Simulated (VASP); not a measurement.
# Ba3PbO (Cm) in VASP: single point with PBEsol

Aim: the single point of Ba3PbO with PBEsol.

Program: VASP 6.6.1. These are calculated values, not measurements. Logs are shortened: lines on timing, memory, paths and dates and some standing lists are left out, and cuts for length are marked.

## 1. The cell of the first run

It takes space group Cm (No. 8, monoclinic). Conventional cell: a = 7.720 Å, b = 7.720 Å, c = 5.459 Å, α = 90.00°, β = 90.00°, γ = 90.00°. Ba (site symmetry 1) has 2 O at 2.60 to 2.88 Å within 3.4 Å. Within 3.3 Å of Ba (site symmetry m) lie 2 O at 2.54 to 2.94 Å. Within 5.1 Å of Pb (site symmetry m) lie 12 Ba at 3.86 Å and 8 O at 4.45 to 5.01 Å. O (site symmetry m) has 6 Ba at 2.54 to 2.94 Å within 3.3 Å.

## 2. Single point, PBEsol (atom 5 (O) moved by (-0.200, -0.200) A along [1 1 0] and z)

INCAR

```
  ALGO = Fast
  EDIFF = 1E-6
  ENCUT = 520
  GGA = PS
  ISIF = 2
  ISMEAR = 0
  LASPH = True
  LCHARG = False
  LREAL = False
  LWAVE = False
  NBANDS = 33
  NELM = 100
  PREC = Accurate
  SIGMA = 0.15
```

KPOINTS

```
k-points
0
Gamma
  10 10 10
```

POSCAR

```
Ba3PbO
1.0
    5.4590000000      0.0000000000      0.0000000000
    0.0000000000      5.4590000000      0.0000000000
    0.0000000000      0.0000000000      5.4590000000
Ba Pb O
3 1 1
Direct
    0.0000000000      0.5000000000      0.5000000000
    0.5000000000      0.0000000000      0.5000000000
    0.5000000000      0.5000000000      0.0000000000
    0.0000000000      0.0000000000      0.0000000000
    0.4740939080      0.4740939080      0.4633632533
```

Potentials or basis: VASP PAW PBE potentials, release 64 (Ba_sv, Pb_d, O).

Launch:

```console
$ cat potpaw_PBE.64/Ba_sv/POTCAR potpaw_PBE.64/Pb_d/POTCAR potpaw_PBE.64/O/POTCAR > POTCAR
$ mpirun -np 1 vasp_std > vasp.out
```

OUTCAR:

```text
EDIFF = 1E-6
   ENCUT = 520
   GGA = PS
   ISIF = 2
   ISMEAR = 0
   LASPH = True
   LREAL = False
   NELM = 100
   PREC = Accurate

 ion  position               nearest neighbor table
   1  0.000  0.500  0.500-   5 2.60   5 2.88   4 3.86   2 3.86   3 3.86   4 3.86   2 3.86   4 3.86
                             4 3.86   2 3.86   3 3.86   3 3.86   3 3.86   2 3.86
   2  0.500  0.000  0.500-   5 2.60   5 2.88   4 3.86   1 3.86   3 3.86   4 3.86   1 3.86   3 3.86
                             3 3.86   3 3.86   1 3.86   4 3.86   4 3.86   1 3.86
   3  0.500  0.500  0.000-   5 2.54   5 2.94   4 3.86   1 3.86   1 3.86   2 3.86   2 3.86   2 3.86
                             4 3.86   2 3.86   1 3.86   4 3.86   1 3.86   4 3.86
   4  0.000  0.000  0.000-   1 3.86   2 3.86   3 3.86   1 3.86   2 3.86   1 3.86   3 3.86   1 3.86
                             2 3.86   3 3.86   2 3.86   3 3.86
   5  0.474  0.474  0.463-   3 2.54   2 2.60   1 2.60   2 2.88   1 2.88   3 2.94

  LATTYP: Found a simple cubic cell.
 ALAT       =     5.4590000000

  Lattice vectors:

 A1 = (   5.4590000000,   0.0000000000,   0.0000000000)
 A2 = (   0.0000000000,   5.4590000000,   0.0000000000)
 A3 = (   0.0000000000,   0.0000000000,   5.4590000000)

Analysis of symmetry for initial positions (statically):
=====================================================================
 Subroutine PRICEL returns:
 Original cell was already a primitive cell.

 Routine SETGRP: Setting up the symmetry group for a
 simple cubic supercell.

 Subroutine GETGRP returns: Found  2 space group operations
 (whereof  2 operations were pure point group operations)
 out of a pool of 48 trial point group operations.

The static configuration has the point symmetry C_1h.

Analysis of symmetry for dynamics (positions and initial velocities):
=====================================================================
 Subroutine PRICEL returns:
 Original cell was already a primitive cell.

 Routine SETGRP: Setting up the symmetry group for a
 simple cubic supercell.

 Subroutine GETGRP returns: Found  2 space group operations
 (whereof  2 operations were pure point group operations)
 out of a pool of 48 trial point group operations.

The dynamic configuration has the point symmetry C_1h.

 Subroutine INISYM returns: Found  2 space group operations
 (whereof  2 operations are pure point group operations),
 and found     1 'primitive' translations

----------------------------------------------------------------------------------------

                                     Primitive cell

  volume of cell :     162.6819

  direct lattice vectors                    reciprocal lattice vectors
     5.459000000  0.000000000  0.000000000     0.183183733  0.000000000  0.000000000
     0.000000000  5.459000000  0.000000000     0.000000000  0.183183733  0.000000000
     0.000000000  0.000000000  5.459000000     0.000000000  0.000000000  0.183183733

  length of vectors
     5.459000000  5.459000000  5.459000000     0.183183733  0.183183733  0.183183733

  position of ions in fractional coordinates (direct lattice)
     0.000000000  0.500000000  0.500000000
     0.500000000  0.000000000  0.500000000
     0.500000000  0.500000000  0.000000000
     0.000000000  0.000000000  0.000000000
     0.474093908  0.474093908  0.463363253

  ion indices of the primitive-cell ions
   primitive index   ion index
                 1           1
                 2           2
                 3           3
                 4           4
                 5           5

----------------------------------------------------------------------------------------

 KPOINTS: k-points

Automatic generation of k-mesh.
 Grid dimensions read from file:
 generate k-points for:   10   10   10

 Generating k-lattice:

  Cartesian coordinates                     Fractional coordinates (reciprocal lattice)
     0.018318373  0.000000000  0.000000000     0.100000000  0.000000000  0.000000000
     0.000000000  0.018318373  0.000000000     0.000000000  0.100000000  0.000000000
     0.000000000  0.000000000  0.018318373     0.000000000  0.000000000  0.100000000

  Length of vectors
     0.018318373  0.018318373  0.018318373

  Shift w.r.t. Gamma in fractional coordinates (k-lattice)
     0.000000000  0.000000000  0.000000000

 Subroutine IBZKPT returns following result:
 ===========================================

 Found    282 irreducible k-points:

 Following reciprocal coordinates:
            Coordinates               Weight
  0.000000  0.000000  0.000000      1.000000
  0.100000  0.000000  0.000000      4.000000
  0.000000  0.000000  0.100000      2.000000
  0.200000  0.000000  0.000000      4.000000
  0.000000  0.000000  0.200000      2.000000
  0.300000  0.000000  0.000000      4.000000
[... 16 lines left out ...]
  0.000000  0.300000  0.100000      4.000000
  0.100000  0.000000  0.300000      4.000000
 [... further k-points ...]
   k-points           NKPTS =    282   k-points in BZ     NKDIM =    282   number of bands    NBANDS=     33
   number of dos      NEDOS =    301   number of ions     NIONS =      5
   total plane-waves  NPLWV =  74088
   dimension x,y,z NGX =    42 NGY =   42 NGZ =   42
   dimension x,y,z NGXF=    84 NGYF=   84 NGZF=   84
   ions per type =               3   1   1
   NGX,Y,Z   is equivalent  to a cutoff of  12.79, 12.79, 12.79 a.u.
   NGXF,Y,Z  is equivalent  to a cutoff of  25.58, 25.58, 25.58 a.u.
 SYSTEM =  unknown system
   PREC   = accura    normal or accurate (medium, high low for compatibility)
   ISTART =      0    job   : 0-new  1-cont  2-samecut
   ICHARG =      2    charge: 1-file 2-atom 10-const
   ISPIN  =      1    spin polarized calculation?
   LNONCOLLINEAR =      F non collinear calculations
   LSORBIT =      F    spin-orbit coupling
   LASPH  =      T    aspherical Exc in radial PAW
   ENCUT  =  520.0 eV  38.22 Ry    6.18 a.u.  10.15 10.15 10.15*2*pi/ulx,y,z
   NELM   =    100;   NELMIN=  2; NELMDL= -5     # of ELM steps
   EDIFF  = 0.1E-05   stopping-criterion for ELM
   LREAL  =      F    real-space projection
   EDIFFG = 0.1E-04   stopping-criterion for IOM
   NSW    =      0    number of steps for IOM
   IBRION =     -1    ionic relax: 0-MD 1-quasi-New 2-CG
   NFREE  =      0    steps in history (QN), initial steepest desc. (CG)
   ISIF   =      2    stress and relaxation
   ISYM   =      2    0-nonsym 1-usesym 2-fastsym
   POTIM  = 0.5000    time-step for ionic-motion
   TEBEG  =    0.0;   TEEND  =   0.0 temperature during run
   PSTRESS=    0.0 pullay stress
   NELECT =      50.0000    total number of electrons
   NUPDOWN=      -1.0000    fix difference up-down
   EMIN   =  10.00;   EMAX   =-10.00  energy-range for DOS
   EFERMI =   0.00;   METHOD = LEGACY
   ISMEAR =     0;   SIGMA  =   0.15  broadening in eV -4-tet -1-fermi 0-gaus
   EFERMI_NEDOS =   21; number of points for ismear=-14 and -15
   IALGO  =     68    algorithm
   IMIX   =      4    mixing-type and parameters
     AMIX     =   0.40;   BMIX     =  1.00
     AMIX_MAG =   1.60;   BMIX_MAG =  1.00
  volume/ion in A,a.u.               =      32.54       219.57
  Fermi-wavevector in a.u.,A,eV,Ry     =   1.104804  2.087776 16.607148  1.220591
  Thomas-Fermi vector in A             =   2.241282
   LORBIT       =      0    0 simple, 1 ext, 2 COOP (PROOUT), +10 PAW based schemes
   GGA     = PS    functional components
   LHFCALC =     F    Hartree Fock is set to
   AEXX    =    0.0000 exact exchange contribution
   IVDW    =     0    specifies the selected vdW correction
   LEPSILON=     F    determine dielectric tensor
   LRPA    =     F    only Hartree local field effects (RPA)
 non-spin polarized calculation
 RMM-DIIS sequential band-by-band and
 Gauss-broadening in eV      SIGMA  =   0.15
  energy-cutoff  :      520.00
  volume of cell :      162.68
 maximum number of plane-waves:      4416
 NGX is ok and might be reduce to    42
   NGX = 21   NGY = 21   NGZ = 21

 number of electron      50.0000002 magnetization

 Free energy of the ion-electron system (eV)
  ---------------------------------------------------
  ext. energy  EPLUGINS =         0.00000000
  ---------------------------------------------------
  free energy    TOTEN  =       -22.58384467 eV

  energy without entropy =      -22.57934452  energy(sigma->0) =      -22.58159460

 E-fermi :   3.7442     XC(G=0):  -9.2776

 val. band max:        3.7293238713   @ k =   0.1000   0.0000   0.0000
 cond. band min:       3.7503433938   @ k =  -0.1000   0.1000   0.0000
 fundamental gap:      0.0210195225
 Fermi energy:         3.7442431269

 k-point     1 :       0.0000    0.0000    0.0000
  band No.  band energies     occupation
      1     -24.6824      2.00000
      2     -24.4272      2.00000
      3     -24.3986      2.00000
      4     -14.1071      2.00000
      5     -12.0406      2.00000
      6     -12.0406      2.00000
[... 25 lines left out ...]
     32       6.7839      0.00000
     33       7.3014      0.00000

 k-point     2 :       0.1000    0.0000    0.0000
  band No.  band energies     occupation
      1     -24.6764      2.00000
      2     -24.4315      2.00000
      3     -24.3999      2.00000
      4     -14.1282      2.00000
      5     -12.0419      2.00000
      6     -12.0418      2.00000
[... 25 lines left out ...]
     32       6.8763      0.00000
     33       7.3787      0.00000

 k-point     3 :       0.0000    0.0000    0.1000
  band No.  band energies     occupation
      1     -24.6769      2.00000
      2     -24.4271      2.00000
      3     -24.4039      2.00000
      4     -14.1284      2.00000
      5     -12.0419      2.00000
      6     -12.0419      2.00000
[... 25 lines left out ...]
     32       6.8806      0.00000
     33       7.4141      0.00000

 k-point     4 :       0.2000    0.0000    0.0000
  band No.  band energies     occupation
      1     -24.6595      2.00000
      2     -24.4457      2.00000
      3     -24.4019      2.00000
      4     -14.1813      2.00000
      5     -12.0453      2.00000
      6     -12.0451      2.00000
[... 25 lines left out ...]
     32       6.8506      0.00000
     33       7.0759      0.00000

 k-point     5 :       0.0000    0.0000    0.2000
  band No.  band energies     occupation
      1     -24.6614      2.00000
      2     -24.4268      2.00000
      3     -24.4187      2.00000
      4     -14.1820      2.00000
      5     -12.0454      2.00000
      6     -12.0453      2.00000
[... 604 lines left out ...]
 k-point    22 :       0.3000    0.1000    0.0000
  band No.  band energies     occupation
      1     -24.6291      2.00000
      2     -24.4697      2.00000
      3     -24.4067      2.00000
      4     -14.2659      2.00000
      5     -12.0494      2.00000
      6     -12.0489      2.00000
[... 25 lines left out ...]
     32       6.7129      0.00000
     33       7.2674      0.00000

 k-point    23 :       0.0000    0.3000    0.1000
  band No.  band energies     occupation
      1     -24.6295      2.00000
      2     -24.4687      2.00000
      3     -24.4072      2.00000
      4     -14.2666      2.00000
      5     -12.0493      2.00000
      6     -12.0490      2.00000
[... 25 lines left out ...]
     32       6.7149      0.00000
     33       7.2669      0.00000

 k-point    24 :       0.1000    0.0000    0.3000
  band No.  band energies     occupation
      1     -24.6343      2.00000
      2     -24.4407      2.00000
      3     -24.4305      2.00000
      4     -14.2677      2.00000
      5     -12.0495      2.00000
      6     -12.0492      2.00000
[... 25 lines left out ...]
     32       6.7271      0.00000
     33       7.2981      0.00000

 [... further k-points ...]

------------------------ aborting loop because EDIFF is reached ----------------------------------------

  FORCE on cell =-STRESS in cart. coord.  units (eV):
  Direction    XX          YY          ZZ          XY          YZ          ZX
  --------------------------------------------------------------------------------------
  -------------------------------------------------------------------------------------
  Total        0.0376867      0.0376867      0.3650325      0.0299950      0.0310810      0.0310810
  in kB        0.3711583      0.3711583      3.5950327      0.2954062      0.3061018      0.3061020
  external PRESSURE =       1.4457831 kB  Pullay stress =       0.0000000 kB

 VOLUME and BASIS-vectors are now :
 -----------------------------------------------------------------------------
  energy-cutoff  :      520.00
  volume of cell :      162.68
      direct lattice vectors                 reciprocal lattice vectors
     5.459000000  0.000000000  0.000000000     0.183183733  0.000000000  0.000000000
     0.000000000  5.459000000  0.000000000     0.000000000  0.183183733  0.000000000
     0.000000000  0.000000000  5.459000000     0.000000000  0.000000000  0.183183733

 POSITION                                       TOTAL-FORCE (eV/Angst)
 -----------------------------------------------------------------------------------
      0.00000      2.72950      2.72950        -0.090591     -0.061393     -0.086124
      2.72950      0.00000      2.72950        -0.061393     -0.090591     -0.086124
      2.72950      2.72950      0.00000        -0.052708     -0.052708     -0.177382
      0.00000      0.00000      0.00000        -0.036448     -0.036448     -0.050678
      2.58808      2.58808      2.52950         0.241140      0.241140      0.400309
 -----------------------------------------------------------------------------------
    total drift:                                0.000547      0.000547      0.000742

  FREE ENERGIE OF THE ION-ELECTRON SYSTEM (eV)
  ---------------------------------------------------
  free  energy   TOTEN  =       -22.5838446699 eV

  energy  without entropy=      -22.5793445222  energy(sigma->0) =      -22.58159460
```

Wall time 1.5 h (1 thread of Oxide Virtual Turin-like, shared host); peak memory 1.3 GiB.

What came out:

```
Free energy            : -22.5838 eV
Pressure               : 0.1 GPa
Largest force          : 0.526 eV/Å
Band gap on the k mesh : zero (bands 25 and 26 overlap by 0.09 eV)
```

Forces in eV/Å, atoms in the order of the input:
```
Ba  -0.091 -0.061 -0.086
Ba  -0.061 -0.091 -0.086
Ba  -0.053 -0.053 -0.177
Pb  -0.036 -0.036 -0.051
O    0.241  0.241  0.400
```

Caveat: the cell differs from its parent crystal (atom 5 (O) moved by (-0.200, -0.200) A along [1 1 0] and z); the PAW data sets were made with another functional, which shifts forces and pressure a little; spin-orbit coupling is left out, which moves the levels of the heavy elements.

The gap in the log of VASP goes by the Fermi energy; the results here count the filled bands.